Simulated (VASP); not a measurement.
# CdPt (P4/mmm) in VASP: vibrations by perturbation theory with PBEsol

Aim: the vibrations by perturbation theory of CdPt with PBEsol.

Program: VASP 6.6.1. These are calculated values, not measurements. Logs are shortened: lines on timing, memory, paths and dates and some standing lists are left out, and cuts for length are marked.

## 1. The cell of the first run

Symmetry: P4/mmm, No. 123, tetragonal system. The conventional cell has a = 2.966 Å, b = 2.966 Å, c = 3.856 Å, α = 90.00°, β = 90.00°, γ = 90.00°. Within 3.9 Å of Cd (site symmetry 4/mmm) lie 8 Pt at 2.85 Å and 6 Cd at 2.97 to 3.86 Å. Within 3.9 Å of Pt (site symmetry 4/mmm) lie 8 Cd at 2.85 Å and 6 Pt at 2.97 to 3.86 Å.

## 2. Vibrations by perturbation theory, PBEsol (16.96 Å³/atom)

INCAR reads:

```
  ALGO = Normal
  EDIFF = 1E-8
  ENCUT = 520
  GGA = PS
  IBRION = 8
  ISIF = 2
  ISMEAR = -1
  LASPH = True
  LCHARG = False
  LREAL = False
  LWAVE = False
  NELM = 100
  NSW = 1
  PREC = Accurate
  SIGMA = 0.05
```

KPOINTS reads:

```
k-points
0
Gamma
  14 14 10
```

POSCAR reads:

```
CdPt
1.0
    2.9659094805      0.0000000000      0.0000000000
    0.0000000000      2.9659094805      0.0000000000
    0.0000000000      0.0000000000      3.8564510404
Cd Pt
1 1
Direct
    0.0000000000      0.0000000000      0.0000000000
    0.5000000000      0.5000000000      0.5000000000
```

Potentials or basis: VASP PAW PBE potentials, release 64 (Cd, Pt).

Command:

```sh
$ cat potpaw_PBE.64/Cd/POTCAR potpaw_PBE.64/Pt/POTCAR > POTCAR
$ mpirun -np 1 vasp_std > vasp.out
```

OUTCAR:

```text
EDIFF = 1E-8
   ENCUT = 520
   GGA = PS
   IBRION = 8
   ISIF = 2
   ISMEAR = -1
   LASPH = True
   LREAL = False
   NELM = 100
   NSW = 1
   PREC = Accurate

 ion  position               nearest neighbor table
   1  0.000  0.000  0.000-   2 2.85   2 2.85   2 2.85   2 2.85   2 2.85   2 2.85   2 2.85   2 2.85

   2  0.500  0.500  0.500-   1 2.85   1 2.85   1 2.85   1 2.85   1 2.85   1 2.85   1 2.85   1 2.85

  LATTYP: Found a simple tetragonal cell.
 ALAT       =     2.9659094805
 C/A-ratio  =     1.3002591838

  Lattice vectors:

 A1 = (   2.9659094805,   0.0000000000,   0.0000000000)
 A2 = (   0.0000000000,   2.9659094805,   0.0000000000)
 A3 = (   0.0000000000,   0.0000000000,   3.8564510404)

Analysis of symmetry for initial positions (statically):
=====================================================================
 Subroutine PRICEL returns:
 Original cell was already a primitive cell.

 Routine SETGRP: Setting up the symmetry group for a
 simple tetragonal supercell.

 Subroutine GETGRP returns: Found 16 space group operations
 (whereof 16 operations were pure point group operations)
 out of a pool of 16 trial point group operations.

The static configuration has the point symmetry D_4h.

Analysis of symmetry for dynamics (positions and initial velocities):
=====================================================================
 Subroutine PRICEL returns:
 Original cell was already a primitive cell.

 Routine SETGRP: Setting up the symmetry group for a
 simple tetragonal supercell.

 Subroutine GETGRP returns: Found 16 space group operations
 (whereof 16 operations were pure point group operations)
 out of a pool of 16 trial point group operations.

The dynamic configuration has the point symmetry D_4h.

 Subroutine INISYM returns: Found 16 space group operations
 (whereof 16 operations are pure point group operations),
 and found     1 'primitive' translations

----------------------------------------------------------------------------------------

                                     Primitive cell

  volume of cell :      33.9237

  direct lattice vectors                    reciprocal lattice vectors
     2.965909481  0.000000000  0.000000000     0.337164707  0.000000000  0.000000000
     0.000000000  2.965909481  0.000000000     0.000000000  0.337164707  0.000000000
     0.000000000  0.000000000  3.856451040     0.000000000  0.000000000  0.259305768

  length of vectors
     2.965909481  2.965909481  3.856451040     0.337164707  0.337164707  0.259305768

  position of ions in fractional coordinates (direct lattice)
     0.000000000  0.000000000  0.000000000
     0.500000000  0.500000000  0.500000000

  ion indices of the primitive-cell ions
   primitive index   ion index
                 1           1
                 2           2

----------------------------------------------------------------------------------------

 KPOINTS: k-points

Automatic generation of k-mesh.
 Grid dimensions read from file:
 generate k-points for:   14   14   10

 Generating k-lattice:

  Cartesian coordinates                     Fractional coordinates (reciprocal lattice)
     0.024083193  0.000000000  0.000000000     0.071428571  0.000000000  0.000000000
     0.000000000  0.024083193  0.000000000     0.000000000  0.071428571  0.000000000
     0.000000000  0.000000000  0.025930577     0.000000000  0.000000000  0.100000000

  Length of vectors
     0.024083193  0.024083193  0.025930577

  Shift w.r.t. Gamma in fractional coordinates (k-lattice)
     0.000000000  0.000000000  0.000000000

 Subroutine IBZKPT returns following result:
 ===========================================

 Found    216 irreducible k-points:

 Following reciprocal coordinates:
            Coordinates               Weight
  0.000000  0.000000  0.000000      1.000000
  0.071429  0.000000  0.000000      4.000000
  0.142857  0.000000  0.000000      4.000000
  0.214286  0.000000  0.000000      4.000000
  0.285714  0.000000  0.000000      4.000000
  0.357143  0.000000  0.000000      4.000000
[... 16 lines left out ...]
  0.285714  0.214286  0.000000      8.000000
  0.357143  0.214286  0.000000      8.000000
 [... further k-points ...]
   k-points           NKPTS =    216   k-points in BZ     NKDIM =    216   number of bands    NBANDS=     15
   number of dos      NEDOS =    301   number of ions     NIONS =      2
   total plane-waves  NPLWV =  17280
   dimension x,y,z NGX =    24 NGY =   24 NGZ =   30
   dimension x,y,z NGXF=    48 NGYF=   48 NGZF=   60
   ions per type =               1   1
[... 16 lines left out ...]
   IBRION =      8    ionic relax: 0-MD 1-quasi-New 2-CG
   NFREE  =      0    steps in history (QN), initial steepest desc. (CG)
   ISIF   =      2    stress and relaxation
   ISYM   =      2    0-nonsym 1-usesym 2-fastsym
   POTIM  = 0.5000    time-step for ionic-motion
   TEBEG  =    0.0;   TEEND  =   0.0 temperature during run
   PSTRESS=    0.0 pullay stress
   NELECT =      22.0000    total number of electrons
   NUPDOWN=      -1.0000    fix difference up-down
   EMIN   =  10.00;   EMAX   =-10.00  energy-range for DOS
   EFERMI =   0.00;   METHOD = LEGACY
   ISMEAR =    -1;   SIGMA  =   0.05  broadening in eV -4-tet -1-fermi 0-gaus
   EFERMI_NEDOS =   21; number of points for ismear=-14 and -15
   IALGO  =     38    algorithm
   IMIX   =      4    mixing-type and parameters
     AMIX     =   0.40;   BMIX     =  1.00
     AMIX_MAG =   1.60;   BMIX_MAG =  1.00
  volume/ion in A,a.u.               =      16.96       114.46
  Fermi-wavevector in a.u.,A,eV,Ry     =   1.417037  2.677812 27.320415  2.007994
  Thomas-Fermi vector in A             =   2.538309
   LORBIT       =      0    0 simple, 1 ext, 2 COOP (PROOUT), +10 PAW based schemes
   GGA     = PS    functional components
   LHFCALC =     F    Hartree Fock is set to
   AEXX    =    0.0000 exact exchange contribution
   IVDW    =     0    specifies the selected vdW correction
   LEPSILON=     F    determine dielectric tensor
   LRPA    =     F    only Hartree local field effects (RPA)
 non-spin polarized calculation
  energy-cutoff  :      520.00
  volume of cell :       33.92
 maximum number of plane-waves:       942
 NGX is ok and might be reduce to    24
   NGX = 11   NGY = 11   NGZ = 15

--------------------------------------- Ionic step        1  -------------------------------------------

 number of electron      22.0000002 magnetization

 Free energy of the ion-electron system (eV)
  ---------------------------------------------------
  ext. energy  EPLUGINS =         0.00000000
  ---------------------------------------------------
  free energy    TOTEN  =        -8.78393760 eV

  energy without entropy =       -8.77954628  energy(sigma->0) =       -8.78174194

 E-fermi :   6.3884     XC(G=0): -12.7226

 val. band max:        6.3630182274   @ k =   0.5000   0.4286   0.0000
 cond. band min:       6.3893236552   @ k =   0.4286   0.3571   0.2000
 fundamental gap:      0.0263054278
 Fermi energy:         6.3884488756

 k-point     1 :       0.0000    0.0000    0.0000
  band No.  band energies     occupation
      1      -3.1385      2.00000
      2      -2.9761      2.00000
      3      -2.7107      2.00000
      4      -1.8097      2.00000
      5      -1.8097      2.00000
      6      -1.4857      2.00000
      7       2.4031      2.00000
      8       2.9657      2.00000
      9       5.0736      2.00000
     10       5.0736      2.00000
     11       5.5983      2.00000
     12       8.0593      0.00000
     13      13.6932      0.00000
     14      15.0989      0.00000
[... 401 lines left out ...]
      2      -2.3244      2.00000
      3      -2.1915      2.00000
      4      -2.0250      2.00000
      5      -1.9229      2.00000
      6       0.5200      2.00000
      7       3.3323      2.00000
      8       3.3633      2.00000
      9       3.4930      2.00000
     10       4.6097      2.00000
     11       4.6543      2.00000
     12       8.8118      0.00000
     13      13.2644      0.00000
     14      13.9658      0.00000
     15      15.7662      0.00000

 [... further k-points ...]

------------------------ aborting loop because EDIFF is reached ----------------------------------------

  FORCE on cell =-STRESS in cart. coord.  units (eV):
  Direction    XX          YY          ZZ          XY          YZ          ZX
  --------------------------------------------------------------------------------------
  -------------------------------------------------------------------------------------
  Total       -0.4863416     -0.4863416     -0.4457831      0.0000000      0.0000000      0.0000000
  in kB      -22.9693331    -22.9693331    -21.0538028      0.0000000      0.0000000      0.0000000
  external PRESSURE =     -22.3308230 kB  Pullay stress =       0.0000000 kB

 VOLUME and BASIS-vectors are now :
 -----------------------------------------------------------------------------
  energy-cutoff  :      520.00
  volume of cell :       33.92
      direct lattice vectors                 reciprocal lattice vectors
     2.965909481  0.000000000  0.000000000     0.337164707  0.000000000  0.000000000
     0.000000000  2.965909481  0.000000000     0.000000000  0.337164707  0.000000000
     0.000000000  0.000000000  3.856451040     0.000000000  0.000000000  0.259305768

 POSITION                                       TOTAL-FORCE (eV/Angst)
 -----------------------------------------------------------------------------------
      0.00000      0.00000      0.00000         0.000000      0.000000      0.000000
      1.48295      1.48295      1.92823         0.000000      0.000000      0.000000
 -----------------------------------------------------------------------------------
    total drift:                                0.000000      0.000000     -0.000000

  FREE ENERGIE OF THE ION-ELECTRON SYSTEM (eV)
  ---------------------------------------------------
  free  energy   TOTEN  =        -8.7839376005 eV

  energy  without entropy=       -8.7795462839  energy(sigma->0) =       -8.78174194

[... ionic steps 2 to 3 ...]

--------------------------------------- Ionic step        4  -------------------------------------------

------------------------ aborting loop because EDIFF is reached ----------------------------------------
[... 11 lines left out ...]
[... ionic steps 8 to 8 ...]

--------------------------------------- Ionic step        9  -------------------------------------------

 Free energy of the ion-electron system (eV)
  ---------------------------------------------------
  ---------------------------------------------------
  free energy    TOTEN  =        -0.26527988 eV

  energy without entropy =       -0.26527988

------------------------ aborting loop because EDIFF is reached ----------------------------------------

 INTERNAL STRAIN TENSOR  FOR ION    2  DIRECTION 3   (eV/Angst):
 -----------------------------------------------------------------------------
     0.00232  0.00000  0.00000
     0.00000  0.00232 -0.00000
     0.00000  0.00000 -0.00006

 INTERNAL STRAIN TENSOR FOR ION    2 for displacements in x,y,z  (eV/Angst):
          X           Y           Z          XY          YZ          ZX
  --------------------------------------------------------------------------------
  x     0.00000     0.00000     0.00000     0.00000     0.00000     0.00000
  y     0.00000     0.00000     0.00000     0.00000     0.00000     0.00000
  z     0.00000     0.00000     0.00000     0.00000     0.00000     0.00000

 SECOND DERIVATIVES (NOT SYMMETRIZED)
 ------------------------------------
               1X          1Y          1Z          2X          2Y          2Z
  1X    -4.083687    0.000000    0.000000    4.083687    0.000000    0.000000
  1Y     0.000000   -4.083687    0.000000    0.000000    4.083687    0.000000
  1Z     0.000000   -0.000000   -7.552302    0.000000    0.000000    7.552302
  2X     4.063879    0.000000    0.000000   -4.063879    0.000000    0.000000
  2Y     0.000000    4.063879    0.000000    0.000000   -4.063879    0.000000
  2Z    -0.000000    0.000000    7.564616    0.000000   -0.000000   -7.564616

 Eigenvectors and eigenvalues of the dynamical matrix
 ----------------------------------------------------

   1 f  =    5.088916 THz    31.974601 2PiTHz  169.747959 cm-1    21.046055 meV
             X         Y         Z           dx          dy          dz
      0.000000  0.000000  0.000000     0.000000   -0.000000   -0.796271
      1.482955  1.482955  1.928226    -0.000000    0.000000    0.604940
[... 21 lines left out ...]
   6 f/i=    0.004373 THz     0.027478 2PiTHz    0.145877 cm-1     0.018086 meV
             X         Y         Z           dx          dy          dz
      0.000000  0.000000  0.000000     0.396617    0.455130   -0.000000
      1.482955  1.482955  1.928226     0.523756    0.601025    0.000000

--------------------------------------------------------------------------------------------------------

 ELASTIC MODULI CONTR FROM IONIC RELAXATION (kBar)
 Direction    XX          YY          ZZ          XY          YZ          ZX
 --------------------------------------------------------------------------------
 XX           0.0000      0.0000      0.0000      0.0000      0.0000      0.0000
 YY           0.0000      0.0000      0.0000      0.0000      0.0000      0.0000
 ZZ           0.0000      0.0000      0.0000      0.0000      0.0000      0.0000
 XY           0.0000      0.0000      0.0000      0.0000      0.0000      0.0000
 YZ           0.0000      0.0000      0.0000      0.0000      0.0000      0.0000
 ZX           0.0000      0.0000      0.0000      0.0000      0.0000      0.0000
 --------------------------------------------------------------------------------
```

It took 5.9 min on 1 thread of Intel Xeon 6975P-C (Granite Rapids), shared host; peak memory 0.73 GiB.

What came out:

```
Highest phonon frequency at Γ : 170 cm⁻¹
```

Phonon frequencies in cm⁻¹ (negative: imaginary):
| q point | frequencies |
| --- | --- |
| (0.000, 0.000, 0.000) | 0 0 0 125 125 170 |

Caveat: the cell stands under pressure or tension, which shifts response properties; the PAW data sets were made with another functional, which shifts forces and pressure a little; spin-orbit coupling is left out, which moves the levels of the heavy elements.
